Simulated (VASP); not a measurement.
## Al on the Si site in a supercell of Si

How easily does Al on the Si site form in Si? The host is relaxed first, then a supercell is run with and without the defect.

Method: PBEsol; plane waves and PAW (Si), in the first sound run; inputs show where later runs differ, in VASP 6.6.1.

**What experiment says.**

For Si, diamond cubic (bulk crystal), “Periodic corner holes on the Si(111)-7×7 surface can trap silver atoms” (2022, pmc:9142567) quotes earlier work: lattice constant a (cubic lattice parameter, quoted experimental value) 5.431 Å [literature experimental value quoted without source or temperature in the computational …].

“Enhanced near-infrared absorber: two-step fabricated structured black silicon and its device application” (2018, pmc:6179974) reports for Si, diamond cubic, by absorptance spectroscopy with Tauc analysis (unstructured n-type silicon wafer, reference for black silicon, 300 K): band gap (indirect optical gap from Tauc plot of Kubelka-Munk function) 1.12 eV [Extrapolated Tauc tangent of Kubelka-Munk function at room temperature; phonon-assisted …].

Most raw output is cut from this account.

### Step 1. The host crystal

The structure is cubic, space group Fd-3m (No. 227). The conventional cell has a = 5.430 Å, b = 5.430 Å, c = 5.430 Å, α = 90.00°, β = 90.00°, γ = 90.00°. Nearest to Si lie 4 Si at 2.35 Å.

As a file:

```cif
data_structure
_symmetry_space_group_name_H-M 'P 1'
_symmetry_Int_Tables_number 1
_cell_length_a 3.8396
_cell_length_b 3.8396
_cell_length_c 3.8396
_cell_angle_alpha 60.000
_cell_angle_beta 60.000
_cell_angle_gamma 60.000
_cell_volume 40.03
loop_
_atom_site_label
_atom_site_type_symbol
_atom_site_fract_x
_atom_site_fract_y
_atom_site_fract_z
_atom_site_occupancy
Si1 Si 0.00000 0.00000 0.00000 1
Si2 Si 0.25000 0.25000 0.25000 1
```

### Step 2. The host at zero pressure

First cell and atoms are relaxed at a raised cutoff, so that later runs start from this functional's own cell.

Contents of INCAR:

```
SYSTEM = Si
PREC = Accurate
ENCUT = 350
EDIFF = 1E-06
NELM = 120
ISMEAR = 0
SIGMA = 0.05
LREAL = .FALSE.
ALGO = Normal
GGA = PS
NBANDS = 10
LORBIT = 11
LWAVE = .FALSE.
LCHARG = .FALSE.
KPAR = 8
IBRION = 2
NSW = 40
ISIF = 3
EDIFFG = -0.02
POTIM = 0.4
```

Contents of POSCAR:

```
Si
1.0
    0.0000000000      2.7150000000      2.7150000000
    2.7150000000      0.0000000000      2.7150000000
    2.7150000000      2.7150000000      0.0000000000
Si
2
Direct
    0.0000000000      0.0000000000      0.0000000000
    0.2500000000      0.2500000000      0.2500000000
```

Contents of KPOINTS:

```
Automatic mesh
0
Gamma
6 6 6
0 0 0
```

Potentials, in the order of the species: Si (PBE family, release 64).

Run with:

```console
$ mpirun -np 8 vasp_std
```

Run time: 7 s. Hardware: 8 MPI ranks of AMD EPYC 7R43, shared host; peak memory 0.82 GiB.

The gap is read on the k-mesh alone, so it is an upper bound where the band edges lie off the mesh. The PAW data sets were made with PBE, which is usual practice but a small mismatch for other functionals. The run keeps the 48 symmetry operations of its start, so it cannot find a distortion of lower symmetry.

The steps of the relaxation:

| step | energy less that of the first step (eV) | largest force (eV/Å) | pressure (GPa) | volume (Å³) |
| --- | --- | --- | --- | --- |
| 1 | 0.0000 | 0.0000 | 0.33 | 40.03 |
| 2 | -0.0001 | 0.0000 | -0.12 | 40.22 |

| conventional cell, symmetrised | before | after | change |
| --- | --- | --- | --- |
| a (Å) | 5.430 | 5.439 | +0.2 % |
| b (Å) | 5.430 | 5.439 | +0.2 % |
| c (Å) | 5.430 | 5.439 | +0.2 % |
| volume (Å³/atom) | 20.01 | 20.11 | +0.5 % |

Final coordinates:

```xyz
2
Lattice="0.0000 2.7194 2.7194 2.7194 0.0000 2.7194 2.7194 2.7194 0.0000" Properties=species:S:1:pos:R:3 pbc="T T T"
Si    0.0000    0.0000    0.0000
Si    1.3597    1.3597    1.3597
```

This step gave:

- electronic cycles: 15
- electrons: 8
- free energy (TOTEN): -11.47 eV
- Fermi energy: 5.967 eV
- metallic: no
- gap on the k-mesh: 0.5940 eV
- least direct gap on the k-mesh: 2.512 eV

The run ended after 2 ionic steps, 0.000 eV below its first step, once forces and stress met EDIFFG = -0.02.

### Step 3. Screening in the host

Charged cells interact with their images through the host's screening, so the correction needs its dielectric constant.

Contents of INCAR:

```
SYSTEM = Si
PREC = Accurate
ENCUT = 300
EDIFF = 1E-08
NELM = 120
ISMEAR = 0
SIGMA = 0.05
LREAL = .FALSE.
ALGO = Normal
GGA = PS
NBANDS = 10
LWAVE = .FALSE.
LCHARG = .FALSE.
KPAR = 8
LEPSILON = .TRUE.
IBRION = 8
NSW = 1
```

Contents of POSCAR:

```
Si
1.0
    0.0000000000      2.7193632736      2.7193632736
    2.7193632736      0.0000000000      2.7193632736
    2.7193632736      2.7193632736      0.0000000000
Si
2
Direct
    0.0000000000      0.0000000000      0.0000000000
    0.2500000000      0.2500000000      0.2500000000
```

Contents of KPOINTS:

```
Automatic mesh
0
Gamma
7 7 7
0 0 0
```

Run with:

```console
$ mpirun -np 8 vasp_std
```

Elapsed: 56 s, on 8 MPI ranks; peak memory 1.1 GiB.

Energies printed during the response cycles are not total energies of the cell.

Numbers from this step:

```yaml
pressure_of_the_cell: -0.2364 GPa
largest_force_of_the_cell: 0 eV/Å
fermi_energy: 5.963 eV
gap_on_the_k_mesh: 0.4631 eV
least_direct_gap_on_the_k_mesh: 2.516 eV
```

Electronic dielectric tensor with local fields:

```
15.49  0.00  0.00
 0.00 15.49  0.00
 0.00  0.00 15.49
```

The ionic part of the static dielectric tensor vanishes.

The Born effective charge vanishes on all sites.

No line of the infrared spectrum has any intensity.

The electrons screen with a mean of 15.49 and the ions add 0.00; the sum enters the correction.

### Step 4. The perfect supercell

System of this step: Si. The cell holds 64 atoms: 64 Si. Its edges and angles: a = 10.877 Å, b = 10.877 Å, c = 10.877 Å, α = 90.0°, β = 90.0°, γ = 90.0°. It derives from Si.

The same cell, mesh and cutoff without the defect give the energy to subtract and, in a gapped host, the band edges to count from, so that most errors cancel.

Contents of INCAR:

```
SYSTEM = Si
PREC = Normal
ENCUT = 300
EDIFF = 1E-05
NELM = 120
ISMEAR = 0
SIGMA = 0.05
LREAL = Auto
ALGO = Fast
GGA = PS
LORBIT = 11
LWAVE = .FALSE.
LCHARG = .FALSE.
KPAR = 4
NCORE = 2
```

Contents of POSCAR:

```
Si
1.0
   10.8774530944      0.0000000000      0.0000000000
    0.0000000000     10.8774530944      0.0000000000
    0.0000000000      0.0000000000     10.8774530944
Si
64
Direct
    0.5000000000      0.0000000000      0.0000000000
    0.7500000000      0.2500000000      0.0000000000
    0.7500000000      0.0000000000      0.2500000000
    0.0000000000      0.0000000000      0.0000000000
    0.2500000000      0.2500000000      0.0000000000
    0.5000000000      0.5000000000      0.0000000000
    0.7500000000      0.7500000000      0.0000000000
    0.2500000000      0.0000000000      0.2500000000
    0.5000000000      0.2500000000      0.2500000000
    0.7500000000      0.5000000000      0.2500000000
    0.5000000000      0.0000000000      0.5000000000
    0.7500000000      0.2500000000      0.5000000000
    0.7500000000      0.0000000000      0.7500000000
    0.0000000000      0.5000000000      0.0000000000
    0.2500000000      0.7500000000      0.0000000000
    0.0000000000      0.2500000000      0.2500000000
    0.2500000000      0.5000000000      0.2500000000
    0.5000000000      0.7500000000      0.2500000000
    0.0000000000      0.0000000000      0.5000000000
    0.2500000000      0.2500000000      0.5000000000
    0.5000000000      0.5000000000      0.5000000000
    0.7500000000      0.7500000000      0.5000000000
    0.2500000000      0.0000000000      0.7500000000
    0.5000000000      0.2500000000      0.7500000000
    0.7500000000      0.5000000000      0.7500000000
    0.0000000000      0.7500000000      0.2500000000
    0.0000000000      0.5000000000      0.5000000000
    0.2500000000      0.7500000000      0.5000000000
    0.0000000000      0.2500000000      0.7500000000
    0.2500000000      0.5000000000      0.7500000000
    0.5000000000      0.7500000000      0.7500000000
    0.0000000000      0.7500000000      0.7500000000
    0.6250000000      0.1250000000      0.1250000000
    0.8750000000      0.3750000000      0.1250000000
    0.8750000000      0.1250000000      0.3750000000
    0.1250000000      0.1250000000      0.1250000000
    0.3750000000      0.3750000000      0.1250000000
    0.6250000000      0.6250000000      0.1250000000
    0.8750000000      0.8750000000      0.1250000000
    0.3750000000      0.1250000000      0.3750000000
    0.6250000000      0.3750000000      0.3750000000
    0.8750000000      0.6250000000      0.3750000000
    0.6250000000      0.1250000000      0.6250000000
    0.8750000000      0.3750000000      0.6250000000
    0.8750000000      0.1250000000      0.8750000000
    0.1250000000      0.6250000000      0.1250000000
    0.3750000000      0.8750000000      0.1250000000
    0.1250000000      0.3750000000      0.3750000000
    0.3750000000      0.6250000000      0.3750000000
    0.6250000000      0.8750000000      0.3750000000
    0.1250000000      0.1250000000      0.6250000000
    0.3750000000      0.3750000000      0.6250000000
    0.6250000000      0.6250000000      0.6250000000
    0.8750000000      0.8750000000      0.6250000000
    0.3750000000      0.1250000000      0.8750000000
    0.6250000000      0.3750000000      0.8750000000
    0.8750000000      0.6250000000      0.8750000000
    0.1250000000      0.8750000000      0.3750000000
    0.1250000000      0.6250000000      0.6250000000
    0.3750000000      0.8750000000      0.6250000000
    0.1250000000      0.3750000000      0.8750000000
    0.3750000000      0.6250000000      0.8750000000
    0.6250000000      0.8750000000      0.8750000000
    0.1250000000      0.8750000000      0.8750000000
```

Contents of KPOINTS:

```
Automatic mesh
0
Gamma
2 2 2
0 0 0
```

Run with:

```console
$ mpirun -np 8 vasp_std
```

Elapsed: 2.2 min, on 8 MPI ranks; peak memory 2.3 GiB.

A gap read on the k-mesh alone can miss the band edges.

Numbers from this step:

```yaml
electronic_cycles: 16
electrons: 256
free_energy_toten: -367.5416 eV
fermi_energy: 6.022 eV
gap_on_the_k_mesh: 0.5103 eV
```

No direct gap is given, since this cell folds other wave vectors onto the zone centre.

The perfect cell has a gap of 0.51 eV on this mesh, with its valence-band top at 5.751 eV, and charged states follow.

### Step 5. Reference Al

This step: PBEsol; plane waves and PAW (Al) (VASP 6.6.1).

System of this step: Al. The structure is cubic, space group Fm-3m (No. 225). The conventional cell has a = 4.050 Å, b = 4.050 Å, c = 4.050 Å, α = 90.00°, β = 90.00°, γ = 90.00°. Al has 12 Al at 2.86 Å nearest.

The reference for Al is its crystal, relaxed at the cutoff of the large cell.

Contents of INCAR:

```
SYSTEM = Al
PREC = Normal
ENCUT = 300
EDIFF = 1E-05
NELM = 120
ISMEAR = 1
SIGMA = 0.1
LREAL = Auto
ALGO = Fast
GGA = PS
NBANDS = 7
LORBIT = 11
LWAVE = .FALSE.
LCHARG = .FALSE.
KPAR = 8
IBRION = 2
NSW = 25
ISIF = 3
EDIFFG = -0.02
POTIM = 0.4
```

Contents of POSCAR:

```
Al
1.0
    0.0000000000      2.0250000000      2.0250000000
    2.0250000000      0.0000000000      2.0250000000
    2.0250000000      2.0250000000      0.0000000000
Al
1
Direct
    0.0000000000      0.0000000000      0.0000000000
```

Contents of KPOINTS:

```
Automatic mesh
0
Gamma
11 11 11
0 0 0
```

Potentials, in the order of the species: Al (PBE family, release 64).

Run with:

```console
$ mpirun -np 8 vasp_std
```

It took 2.8 s on 8 MPI ranks; peak memory 0.57 GiB; 14 s of CPU time.

This run has no spin polarisation. Its electron count is odd, so without a moment it is a metal by construction. The k-mesh is coarse for a metal.

The steps of the relaxation:

| step | energy less that of the first step (eV) | largest force (eV/Å) | pressure (GPa) | volume (Å³) |
| --- | --- | --- | --- | --- |
| 1 | 0.0000 | 0.0000 | -2.23 | 16.61 |
| 2 | -0.0031 | 0.0000 | 0.07 | 16.17 |

| conventional cell, symmetrised | before | after | change |
| --- | --- | --- | --- |
| a (Å) | 4.050 | 4.014 | -0.9 % |
| b (Å) | 4.050 | 4.014 | -0.9 % |
| c (Å) | 4.050 | 4.014 | -0.9 % |
| volume (Å³/atom) | 16.61 | 16.17 | -2.7 % |

Final coordinates:

```xyz
1
Lattice="0.0000 2.0069 2.0069 2.0069 0.0000 2.0069 2.0069 2.0069 0.0000" Properties=species:S:1:pos:R:3 pbc="T T T"
Al    0.0000    0.0000    0.0000
```

This step gave:

| Item | Value |
| --- | --- |
| electronic cycles | 13 |
| electrons | 3 |
| free energy (TOTEN) | -4.097 eV |
| energy at zero smearing | -4.096 eV |
| Fermi energy | 8.173 eV |
| metallic | yes |

The run ended after 2 ionic steps, 0.003 eV below its first step, once forces and stress met EDIFFG = -0.02.

Energy at zero smearing: -4.09621 eV.

### Step 6. The defect cell, spin collinear, charge 0

This step: PBEsol, spin-polarised, with small moments to start from; plane waves and PAW (Al, Si) (VASP 6.6.1).

System of this step: AlSi63. The cell holds 64 atoms: 1 Al and 63 Si. Cell: a = 10.877 Å, b = 10.877 Å, c = 10.877 Å, α = 90.0°, β = 90.0°, γ = 90.0°. It derives from Si. Nearest the centre at fractional (0.500, 0.000, 0.000): Al1 at 0.02 Å, Si63 at 2.32 Å, Si33 at 2.32 Å, Si55 at 2.33 Å, Si47 at 2.38 Å, Si31 at 3.85 Å, Si18 at 3.85 Å, Si15 at 3.85 Å.

Atoms within 3.3 Å of the defect's centre start slightly displaced, with symmetry off, so that a distortion can develop. The atoms relax at the host's fixed cell.

Contents of INCAR:

```
SYSTEM = AlSi63
PREC = Normal
ENCUT = 300
EDIFF = 1E-05
NELM = 120
ISMEAR = 0
SIGMA = 0.05
LREAL = Auto
ALGO = Fast
GGA = PS
ISPIN = 2
MAGMOM = 0.6 0 0 0 0 0 0 0 0 0 0 0 0 0 0 0 0 0 0 0 0 0 0 0 0 0 0 0 0 0 0 0 0.6 0 0 0 0 0 0 0 0 0 0 0 0 0 0 0 0 0 0 0 0 0 0.6 0 0 0 0 0 0 0 0.6 0
LORBIT = 11
LWAVE = True
LCHARG = .TRUE.
KPAR = 4
NCORE = 2
IBRION = 2
NSW = 50
ISIF = 2
EDIFFG = -0.03
POTIM = 0.4
MAXMIX = 40
ISYM = 0
```

Contents of POSCAR:

```
AlSi63
1.0
   10.8774530944      0.0000000000      0.0000000000
    0.0000000000     10.8774530944      0.0000000000
    0.0000000000      0.0000000000     10.8774530944
Al Si
1 63
Direct
    0.5003467600      0.9996356500      0.0017662800
    0.7500000000      0.2500000000      0.0000000000
    0.7500000000      0.0000000000      0.2500000000
    0.0000000000      0.0000000000      0.0000000000
    0.2500000000      0.2500000000      0.0000000000
    0.5000000000      0.5000000000      0.0000000000
    0.7500000000      0.7500000000      0.0000000000
    0.2500000000      0.0000000000      0.2500000000
    0.5000000000      0.2500000000      0.2500000000
    0.7500000000      0.5000000000      0.2500000000
    0.5000000000      0.0000000000      0.5000000000
    0.7500000000      0.2500000000      0.5000000000
    0.7500000000      0.0000000000      0.7500000000
    0.0000000000      0.5000000000      0.0000000000
    0.2500000000      0.7500000000      0.0000000000
    0.0000000000      0.2500000000      0.2500000000
    0.2500000000      0.5000000000      0.2500000000
    0.5000000000      0.7500000000      0.2500000000
    0.0000000000      0.0000000000      0.5000000000
    0.2500000000      0.2500000000      0.5000000000
    0.5000000000      0.5000000000      0.5000000000
    0.7500000000      0.7500000000      0.5000000000
    0.2500000000      0.0000000000      0.7500000000
    0.5000000000      0.2500000000      0.7500000000
    0.7500000000      0.5000000000      0.7500000000
    0.0000000000      0.7500000000      0.2500000000
    0.0000000000      0.5000000000      0.5000000000
    0.2500000000      0.7500000000      0.5000000000
    0.0000000000      0.2500000000      0.7500000000
    0.2500000000      0.5000000000      0.7500000000
    0.5000000000      0.7500000000      0.7500000000
    0.0000000000      0.7500000000      0.7500000000
    0.6254440600      0.1233851100      0.1213009200
    0.8750000000      0.3750000000      0.1250000000
    0.8750000000      0.1250000000      0.3750000000
    0.1250000000      0.1250000000      0.1250000000
    0.3750000000      0.3750000000      0.1250000000
    0.6250000000      0.6250000000      0.1250000000
    0.8750000000      0.8750000000      0.1250000000
    0.3750000000      0.1250000000      0.3750000000
    0.6250000000      0.3750000000      0.3750000000
    0.8750000000      0.6250000000      0.3750000000
    0.6250000000      0.1250000000      0.6250000000
    0.8750000000      0.3750000000      0.6250000000
    0.8750000000      0.1250000000      0.8750000000
    0.1250000000      0.6250000000      0.1250000000
    0.3684765000      0.8783887100      0.1259366700
    0.1250000000      0.3750000000      0.3750000000
    0.3750000000      0.6250000000      0.3750000000
    0.6250000000      0.8750000000      0.3750000000
    0.1250000000      0.1250000000      0.6250000000
    0.3750000000      0.3750000000      0.6250000000
    0.6250000000      0.6250000000      0.6250000000
    0.8750000000      0.8750000000      0.6250000000
    0.3735382400      0.1243486900      0.8800098400
    0.6250000000      0.3750000000      0.8750000000
    0.8750000000      0.6250000000      0.8750000000
    0.1250000000      0.8750000000      0.3750000000
    0.1250000000      0.6250000000      0.6250000000
    0.3750000000      0.8750000000      0.6250000000
    0.1250000000      0.3750000000      0.8750000000
    0.3750000000      0.6250000000      0.8750000000
    0.6236856000      0.8788308000      0.8759693100
    0.1250000000      0.8750000000      0.8750000000
```

Contents of KPOINTS:

```
Automatic mesh
0
Gamma
2 2 2
0 0 0
```

PAW data sets: Al and Si (PBE family, release 64).

Run with:

```console
$ mpirun -np 8 vasp_std
```

Wall time 39 min (8 MPI ranks); peak memory 5.2 GiB; 5.2 h of CPU time.

Step by step:

| step | energy less that of the first step (eV) | largest force (eV/Å) |
| --- | --- | --- |
| 1 | 0.0000 | 1.3452 |
| 2 | -0.1828 | 0.4832 |
| 3 | -0.2048 | 0.3335 |
| 4 | -0.2239 | 0.1392 |
| 5 | -0.2285 | 0.1098 |
| 6 | -0.2325 | 0.0700 |
| 7 | -0.2335 | 0.0546 |
| 8 | -0.2347 | 0.0359 |
| 9 | -0.2350 | 0.0367 |
| 10 | -0.2355 | 0.0171 |

The atoms that moved most (Å):

| atom | dx | dy | dz | length |
| --- | --- | --- | --- | --- |
| Si63 | 0.046 | -0.072 | -0.044 | 0.096 |
| Si33 | 0.032 | 0.052 | 0.073 | 0.095 |
| Si55 | -0.021 | 0.042 | -0.083 | 0.095 |
| Si47 | 0.023 | -0.073 | 0.032 | 0.083 |
| Si8 | -0.017 | -0.005 | 0.015 | 0.023 |
| Si15 | -0.013 | -0.010 | 0.009 | 0.018 |
| Si5 | -0.012 | 0.012 | -0.007 | 0.018 |
| Si18 | -0.014 | -0.007 | 0.009 | 0.018 |

This step gave:

```
electronic cycles       : 60
electrons               : 255
free energy (TOTEN)     : -364.9367 eV
energy at zero smearing : -364.9300 eV
Fermi energy            : 5.638 eV
```

The spin moment in the PAW sphere vanishes on all atoms.

Valence density in the ac plane at fractional y = 0.000, through the centre, with atoms of Al and Si within 0.45 Å of it. It is the smooth field of the valence electrons, not physical close to the nuclei.

Values in e/Å³, 13 rows by 16 columns, each cell a mean:
```
0.29 0.31 0.13 0.05 0.05 0.09 0.18 0.18 0.15 0.20 0.12 0.06 0.04 0.09 0.23 0.34
0.17 0.17 0.18 0.19 0.19 0.18 0.16 0.14 0.13 0.15 0.17 0.19 0.20 0.18 0.17 0.17
0.04 0.08 0.23 0.33 0.26 0.31 0.13 0.05 0.04 0.08 0.23 0.32 0.25 0.32 0.13 0.05
0.04 0.08 0.24 0.31 0.21 0.33 0.13 0.04 0.04 0.08 0.24 0.31 0.20 0.33 0.13 0.05
0.14 0.15 0.19 0.24 0.24 0.21 0.16 0.14 0.14 0.15 0.19 0.23 0.24 0.21 0.16 0.14
0.32 0.30 0.14 0.07 0.06 0.09 0.22 0.34 0.32 0.30 0.13 0.07 0.06 0.10 0.23 0.35
0.11 0.33 0.13 0.04 0.03 0.07 0.24 0.27 0.12 0.33 0.12 0.04 0.03 0.07 0.25 0.28
0.30 0.25 0.15 0.10 0.09 0.12 0.20 0.29 0.30 0.25 0.15 0.10 0.09 0.12 0.20 0.29
0.08 0.11 0.22 0.32 0.31 0.27 0.14 0.09 0.08 0.11 0.21 0.31 0.32 0.27 0.15 0.09
0.03 0.08 0.25 0.27 0.12 0.33 0.12 0.04 0.03 0.07 0.24 0.27 0.11 0.34 0.13 0.04
0.06 0.10 0.22 0.33 0.32 0.27 0.13 0.07 0.06 0.10 0.21 0.32 0.32 0.29 0.14 0.07
0.26 0.22 0.15 0.12 0.11 0.13 0.17 0.18 0.17 0.19 0.15 0.12 0.12 0.14 0.19 0.25
0.16 0.33 0.13 0.04 0.03 0.07 0.17 0.14 0.09 0.19 0.11 0.04 0.03 0.08 0.24 0.30
```
Columns run along a (10.9 Å), rows up along c (10.9 Å). Atoms in or near the plane, at fractional coordinates: Al at (0.50, 0.00), Si at (0.75, 0.25), Si at (0.00, 0.00), Si at (0.25, 0.25), Si at (0.50, 0.50), Si at (0.75, 0.75), Si at (0.00, 0.50), Si at (0.25, 0.75).

The run ended after 10 ionic steps, 0.235 eV below its first step, once the forces on the free atoms met EDIFFG = -0.03.

The 4 first neighbours (Si) lie 2.36 Å from the site in the perfect crystal and 2.42 Å on average after the relaxation (+2.6 %).

Levels at the Fermi energy are partly filled: the carrier is shared among close levels or spread over a band.

[end of part 1 of 2]

[Lines on the potential files, build, host, timing and source positions are cut from VASP's logs without a mark.]

[Logs are printed without paths, hosts, clocks, repeated set-up lines and the standing remarks that a program may print on its own settings, such as how far it seeks lower states.]

[Hosts, paths, dates, database ids (printed as entryN), source tags and the programs' standing remarks are cut or masked in the printed files.]

[Runs that stopped without an error message from VASP are left out.]

[In band tables of VASP the shares of atoms and orbitals are scaled to a sum of 1 inside the atoms' spheres.]
